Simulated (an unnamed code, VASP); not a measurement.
**CoTe2: VASP beside the unnamed code**

Aim: how closely do two programs agree when they are given the same cell, functional and k mesh? The structure shown comes from an earlier run, which isn't shown and may have moved the atoms alone.

Program: the unnamed code. Level of theory: plane waves, with VASP 6.6.1 beside it; LDA. Results are calculated unless marked as measured.

### 1. The structure

The structure is orthorhombic, space group Pnnm (No. 58). The conventional cell has a = 5.184 Å, b = 6.156 Å, c = 3.846 Å, α = 90.00°, β = 90.00°, γ = 90.00°. Co has 6 Te at 2.51 to 2.53 Å nearest. Te has 3 Co at 2.51 to 2.53 Å and 1 Te at 2.96 Å nearest. Farther neighbours and most contacts between anions are not listed.

### 2. The unnamed code: elastic constants, LDA

The unnamed code runs on its default PAW (the set named soft_2) files.

Elastic constants are differences of stresses under small strains, so they test the stress and the mesh.

input.yaml reads:

```yaml
crystal:
  lattice:
    - [5.1844195047, 0.0, 0.0]
    - [0.0, 6.1557365734, 0.0]
    - [0.0, 0.0, 3.845678392]
  atoms:
    - { symbol: Co, position: [0.0, 0.0, 0.0] }
    - { symbol: Co, position: [0.5, 0.5, 0.5] }
    - { symbol: Te, position: [0.2306761907, 0.3589877388, 0.0] }
    - { symbol: Te, position: [0.7693238093, 0.6410122612, 0.0] }
    - { symbol: Te, position: [0.7306761907, 0.1410122612, 0.5] }
    - { symbol: Te, position: [0.2693238093, 0.8589877388, 0.5] }
kpoints:
  mp_grid: { grid: [4, 4, 4] }
hamiltonian:
  xc: lda
scf:
  occupations: { method: methfessel_paxton, width: 0.25 }
output:
  forces: true
  stress: true
  eigenvalues: true
elastic:
  mode: relaxed_ion
  stencil: two_point
  amplitude: 0.01
```

Started as:

```sh
> dft run input.yaml --threads 4 --pin off --max-ram 16384MiB --backend cpu --events-out ev --progress --plain --runs-dir out
```

Numbers of over 12 decimals in the logs are rounded to 6 here.

The log of the run:

```text
Engine: dft, aarch64-unknown-linux-gnu
Pseudopotentials: kind: paw
Pseudopotential: Co, paw, valence charge 17, recommended cutoff 420 eV (normal), Co.paw
Pseudopotential: Te, paw, valence charge 16, recommended cutoff 420 eV (normal), Te.paw
Functional definition: SPW92
  exchange = slater_x
  correlation = pw_c
Crystal: 6 atoms, lattice volume = 122.731 Å³
Basis set: ecut = 420 eV, 2409 PW (Γ)
Bands: 59, of which v1, the nominal top of the filled ones, is band 49 counted from 1 (48 counted from 0)
Symmetry: 8 space group operations
Space group: Pnnm (ITA 58), of the structure as read, at distance tolerance 5.0e-5 Å
k-points: 27 of 64
Non-local potential: Co, projectors of the file, l = 0: 3, l = 1: 2, l = 2: 3, l = 3: 1
Non-local potential: Te, projectors of the file, l = 0: 2, l = 1: 2, l = 2: 2, l = 3: 2
PAW form: soft (Blöchl's): semilocal exchange-correlation on the pseudo side does not see the compensation charge
PAW frozen core: Co, regenerated for the run's functional, and the local potential with it (the file was generated under x = pbe(κ = 0.804, μ = 0.219515), c = pbe(β = 0.066725))
PAW frozen core: Te, regenerated for the run's functional, and the local potential with it (the file was generated under x = pbe(κ = 0.804, μ = 0.219515), c = pbe(β = 0.066725))
PAW one-centre angular grid: Co, 590 points (default); XC on 64 Gauss nodes
PAW one-centre angular grid: Te, 590 points (default); XC on 64 Gauss nodes
Initial density: superposition of atomic densities (neutral atoms: chi_scale 0, normalization atom), corrected by the library's trained network
Initial wavefunctions: pseudopotential atomic-orbital guess
Functional: x = slater, c = lda
SCF iter   1: F=—  HF=-37435.870002 eV  |F-HF|=—  |Δ(HF+E_count)|=         —  Δρ=9.56e-3  dr2=3.01e-2  ethr=1.77e-3  ⟨swp⟩=7.2  Hψ=5965  notcnv=0
preconditioner: auto → Kerker (q_TF=auto, 2.628 Å⁻¹)  [metal: Δε(μ)=0.012 eV  Ē_g=8.167 eV  σ=0.250 eV  W_gap=0.04  n_scr=38 (ndim 8)  ℏωp=21.7 eV  f_vac=0.005  D(μ)=5.46/eV (n_scr^D=42)]
SCF iter   2: F=—  HF=-37435.857175 eV  |F-HF|=—  |Δ(HF+E_count)|=   1.28e-2  S|Δr|=    0.00e0  Δρ=4.20e-3  dr2=6.67e-3  ethr=3.08e-5  ⟨swp⟩=2.2  Hψ=2614  notcnv=0
SCF iter   3: F=—  HF=-37435.854848 eV  |F-HF|=—  |Δ(HF+E_count)|=   2.33e-3  S|Δr|=    0.00e0  Δρ=8.96e-4  dr2=7.01e-4  ethr=6.81e-6  ⟨swp⟩=2.0  Hψ=2861  notcnv=0
SCF iter   4: F=—  HF=-37435.854647 eV  |F-HF|=—  |Δ(HF+E_count)|=   2.01e-4  S|Δr|=    0.00e0  Δρ=2.07e-4  dr2=5.16e-5  ethr=7.16e-7  ⟨swp⟩=2.0  Hψ=1919  notcnv=0
SCF iter   5: F=—  HF=-37435.854618 eV  |F-HF|=—  |Δ(HF+E_count)|=   2.88e-5  S|Δr|=    0.00e0  Δρ=8.41e-5  dr2=7.50e-6  ethr=5.27e-8  ⟨swp⟩=2.0  Hψ=2015  notcnv=0
SCF iter   6: F=—  HF=-37435.854622 eV  |F-HF|=—  |Δ(HF+E_count)|=   4.47e-6  S|Δr|=    0.00e0  Δρ=2.40e-5  dr2=6.15e-7  ethr=7.65e-9  ⟨swp⟩=2.0  Hψ=2082  notcnv=0
SCF iter   7: F=—  HF=-37435.854622 eV  |F-HF|=—  |Δ(HF+E_count)|=   5.96e-9  S|Δr|=    0.00e0  Δρ=6.19e-6  dr2=4.57e-8  ethr=6.27e-10  ⟨swp⟩=2.7  Hψ=2700  notcnv=0
SCF iter   8: F=—  HF=-37435.854622 eV  |F-HF|=—  |Δ(HF+E_count)|=   3.16e-9  S|Δr|=    0.00e0  Δρ=1.99e-6  dr2=2.97e-9  ethr=4.67e-11  ⟨swp⟩=2.1  Hψ=2651  notcnv=0
SCF iter   9: F=—  HF=-37435.854622 eV  |F-HF|=—  |Δ(HF+E_count)|=  8.44e-10  S|Δr|=    0.00e0  Δρ=1.31e-6  dr2=1.94e-9  ethr=3.03e-12  ⟨swp⟩=2.0  Hψ=2867  notcnv=0
SCF iter  10: F=—  HF=-37435.854622 eV  |F-HF|=—  |Δ(HF+E_count)|=  1.60e-10  S|Δr|=    0.00e0  Δρ=5.91e-7  dr2=2.07e-10  ethr=1.98e-12  ⟨swp⟩=2.0  Hψ=1699  notcnv=0
SCF iter  11: F=—  HF=-37435.854622 eV  |F-HF|=—  |Δ(HF+E_count)|=  8.00e-11  S|Δr|=    0.00e0  Δρ=1.27e-7  dr2=2.47e-11  ethr=2.12e-13 (applied; sched 1.00e-12)  ⟨swp⟩=2.7  Hψ=2629  notcnv=0  defer=4
SCF iter  12: F=—  HF=-37435.854622 eV  |F-HF|=—  |Δ(HF+E_count)|=  1.46e-11  S|Δr|=    0.00e0  Δρ=4.54e-8  dr2=3.25e-12  ethr=2.52e-14 (applied; sched 1.00e-12)  ⟨swp⟩=2.0  Hψ=1910  notcnv=0  defer=61
SCF iter  13: F=—  HF=-37435.854622 eV  |F-HF|=—  |Δ(HF+E_count)|=  1.46e-11  S|Δr|=    0.00e0  Δρ=1.66e-8  dr2=4.38e-13  ethr=3.32e-15 (applied; sched 1.00e-12)  ⟨swp⟩=3.0  Hψ=3232  notcnv=0  defer=64
SCF iter  14: F=-37435.854622 eV  HF=-37435.854622 eV  |F-HF|=0.00e0  |Δ(HF+E_count)|=  7.28e-12  S|Δr|=    0.00e0  Δρ=6.94e-9  dr2=5.88e-14  ethr=1.00e-12  ⟨swp⟩=9.7  Hψ=6189  notcnv=0
SCF 1 converged in 14 iterations: F = -37435.854622 eV  dr2 = 5.88e-14
  greatest PAW one-centre occupation: 1.002 electrons in one spin orbital (limit 2), on the Co atom at site 1 (counted from 0), in its partial waves of l = 1
relax step   1: F+E_penalty+E_count = -37435.85462239 eV  Δ(F+E_penalty+E_count) = +0.000e0 eV  max|allowed force component| = 6.520e-4 eV/Å  Δτ_max = 0.0000 Å  (14 SCF iters, accepted)
Initial density: handed on by an earlier stage of this run
[...]
SCF iter   1: F=—  HF=-37435.851892 eV  |F-HF|=—  |Δ(HF+E_count)|=         —  Δρ=4.56e-9  dr2=5.66e-14  ethr=1.00e-12  ⟨swp⟩=3.0  Hψ=7289  notcnv=0
SCF iter   2: F=-37435.851892 eV  HF=-37435.851892 eV  |F-HF|=2.91e-11  |Δ(HF+E_count)|=  1.46e-11  S|Δr|=    0.00e0  Δρ=2.64e-9  dr2=3.30e-14  ethr=1.00e-12  ⟨swp⟩=4.8  Hψ=5628  notcnv=0
SCF 56 converged in 2 iterations: F = -37435.851892 eV  dr2 = 3.30e-14
[...]
E_xc         = -816.052086
  E_vxc        = -835.851720  (∫ρ·V_xc dr)
  E_paw        = -20953.793600  (= ΣΔE_a)
  E_vpaw       = -2523.468349  (= ΣTr[D̂ρ^β])
  E_aug_tail   = -0.000719  (compensation charges beyond the density's cutoff)
  E_ewald      = -11644.919124
  E_core_change = 3.551146  (= ΣΔE_core)
  E_smearing   = -0.013087  (= −TS)
  E_closure    = 0.000000  (closes the sum)
  Σ components = -37435.854622   (vs F -37435.854622, Δ=0.00e0)
--- Forces (eV/Å), atoms counted from 1 ---
  atom   1  Co    -0.00000000    -0.00000000     0.00000000
  atom   2  Co    -0.00000000     0.00000000     0.00000000
  atom   3  Te     0.00001227     0.00000687     0.00000000
  atom   4  Te    -0.00001227    -0.00000687     0.00000000
  atom   5  Te     0.00001227    -0.00000687     0.00000000
  atom   6  Te    -0.00001227     0.00000687     0.00000000
  max |Σ_I F_I| component: 4.34e-19 eV/Å
--- Stress (GPa, compression-positive) ---
       -0.021446      -0.000000      -0.000000
       -0.000000      -0.025591      -0.000000
       -0.000000      -0.000000      -0.026066
  P = ⅓ Tr σ = -0.0244 GPa (-0.244 kbar)
--- Band table (eV; the first three rows and the last of 27) ---
  k-point 0: bands = [... 45 lower, 12.7590, 12.9777, 13.8103, 13.9098, 15.2762, 16.0263, 16.2842, 16.5211, ... 6 higher]
  k-point 1: bands = [... 45 lower, 12.5352, 13.1311, 13.2284, 14.2312, 14.2927, 14.3940, 15.6271, 15.8443, ... 6 higher]
  k-point 2: bands = [... 45 lower, 12.6665, 12.7458, 12.7458, 14.3293, 14.3293, 14.6147, 14.6147, 14.9370, ... 6 higher]
  k-point 26: bands = [... 45 lower, 12.7300, 12.9289, 12.9289, 14.7099, 14.7099, 15.0322, 15.0322, 15.3943, ... 6 higher]
--- Elastic constants: 6 strain directions × 2 members + reference (group order 8) ---
  dense FFT box of the reference and of every strained cell: 36×45×27
  strains applied: 11, 22, 33, 23, 13, 12; error gains: componentwise 1.00 (the most a stress slope's error grows in a printed constant), spectral 1.00 (1 for all six strains in a standard setting)
  reference relaxed by the batch: 3 steps; max|allowed force component| 6.52e-4 eV/Å at the deck's positions, 1.22e-5 at the last accepted step, 1.23e-5 by the solve of record
  largest displacement 7.6e-5 Å; the constants are those of the deck's cell at these positions:
  atoms:
    - { symbol: Co, position: [0, 0, 0.0] }
    - { symbol: Co, position: [0.5, 0.500000, 0.5] }
    - { symbol: Te, position: [0.230673, 0.359000, 0.0] }
    - { symbol: Te, position: [0.769327, 0.641000, 0.0] }
    - { symbol: Te, position: [0.730673, 0.141000, 0.5] }
    - { symbol: Te, position: [0.269327, 0.859000, 0.5] }
  C = ∂σ_k/∂η_j (tension-positive GPa; Voigt order 11 22 33 23 13 12):
       159.078     83.445     69.320     -0.000     -0.000     -0.000
        83.402    202.888     55.190      0.000     -0.000     -0.000
        69.283     55.125    198.453     -0.000     -0.000     -0.000
         0.000     -0.000     -0.000     41.380     -0.000      0.000
         0.000      0.000     -0.000      0.000     48.232     -0.000
         0.000      0.000      0.000     -0.000      0.000     70.618
  reference stress σ⁰ (GPa):      0.021      0.026      0.026      0.000      0.000      0.000
  C* (energy form; C + prestress term) asymmetry max|C*_kj − C*_jk| = 6.540e-2 GPa — a small one proves nothing (zero by symmetry where the batch's group is 432, −43m or m−3m); a large one is finite-difference/SCF noise where every solve meets its electron count
  moduli (Voigt/Reuss/Hill, GPa): K = 108.46/107.96/108.21   G = 55.55/52.42/53.99   E = 138.87   ν = 0.286
  mechanically stable: yes (min eigenvalue of sym C = 41.38 GPa)
  strain η (Voigt 11):  stress-route row diagonal C_11 = 159.08 GPa, energy-path curvature d²(F+E_count+ΔE)/dδ²/Ω₀ = 159.10 GPa
         δ    σ_11 (GPa)             F (eV)   n_scf  n_hpsi   n_pw
    -1.000e-2      -1.6004      -37435.8485849       2   12146   2397   relax 3 steps, max|allowed force component| 5.14e-6 eV/Å
     1.000e-2       1.5812      -37435.8483838       2   12320   2441   relax 3 steps, max|allowed force component| 1.73e-5 eV/Å
  strain η (Voigt 22):  stress-route row diagonal C_22 = 202.89 GPa, energy-path curvature d²(F+E_count+ΔE)/dδ²/Ω₀ = 202.88 GPa
         δ    σ_22 (GPa)             F (eV)   n_scf  n_hpsi   n_pw
    -1.000e-2      -2.0784      -37435.8468962       2   12171   2408   relax 3 steps, max|allowed force component| 3.90e-6 eV/Å
     1.000e-2       1.9793      -37435.8467776       2   12298   2443   relax 3 steps, max|allowed force component| 4.03e-6 eV/Å
  strain η (Voigt 33):  stress-route row diagonal C_33 = 198.45 GPa, energy-path curvature d²(F+E_count+ΔE)/dδ²/Ω₀ = 198.69 GPa
         δ    σ_33 (GPa)             F (eV)   n_scf  n_hpsi   n_pw
    -1.000e-2      -2.0132      -37435.8470905       2   12097   2404   relax 3 steps, max|allowed force component| 7.86e-6 eV/Å
     1.000e-2       1.9559      -37435.8469439       2   12232   2460   relax 3 steps, max|allowed force component| 3.08e-5 eV/Å
  strain η (Voigt 23):  stress-route row diagonal C_44 = 41.38 GPa, energy-path curvature d²(F+E_count+ΔE)/dδ²/Ω₀ = 41.36 GPa
         δ    σ_23 (GPa)             F (eV)   n_scf  n_hpsi   n_pw
    -1.000e-2      -0.4138      -37435.8530323       2   13592   2418   relax 4 steps, max|allowed force component| 1.47e-5 eV/Å
     1.000e-2       0.4138      -37435.8530323       2   13537   2418   relax 3 steps, max|allowed force component| 3.51e-6 eV/Å
  strain η (Voigt 13):  stress-route row diagonal C_55 = 48.23 GPa, energy-path curvature d²(F+E_count+ΔE)/dδ²/Ω₀ = 48.17 GPa
         δ    σ_13 (GPa)             F (eV)   n_scf  n_hpsi   n_pw
    -1.000e-2      -0.4823      -37435.8527848       2   13425   2412   relax 4 steps, max|allowed force component| 5.30e-6 eV/Å
     1.000e-2       0.4823      -37435.8527848       2   13703   2412   relax 3 steps, max|allowed force component| 1.77e-5 eV/Å
  strain η (Voigt 12):  stress-route row diagonal C_66 = 70.62 GPa, energy-path curvature d²(F+E_count+ΔE)/dδ²/Ω₀ = 70.63 GPa
         δ    σ_12 (GPa)             F (eV)   n_scf  n_hpsi   n_pw
    -1.000e-2      -0.7062      -37435.8518921       2   13419   2414   relax 4 steps, max|allowed force component| 3.29e-5 eV/Å
     1.000e-2       0.7062      -37435.8518920       2   13463   2414   relax 4 steps, max|allowed force component| 2.81e-5 eV/Å
[key lines of the parts left out:]
SCF converged after 10 iterations
Free energy (F): -37435.854622 eV
Fermi energy:    14.272074 eV
```

Run time: 2.7 min. Hardware: 4 threads of Arm Neoverse V2, shared host; peak memory 0.65 GiB.

Reading the cycles: dr2 is the Hartree energy of the density residual (eV), the measure of convergence; HF is the Harris–Foulkes estimate of the energy, which meets the free energy F at convergence.

[end of part 1 of 2]

[Lines on the potential files, build, host, timing and source positions are cut from VASP's logs without a mark.]

[Logs are printed without paths, hosts, clocks, repeated set-up lines and the standing remarks that a program may print on its own settings, such as how far it seeks lower states.]

[Hosts, paths, dates, database ids (printed as entryN), source tags and the programs' standing remarks are cut or masked in the printed files.]

[VASP runs that did not converge can be left out without a line of their own.]
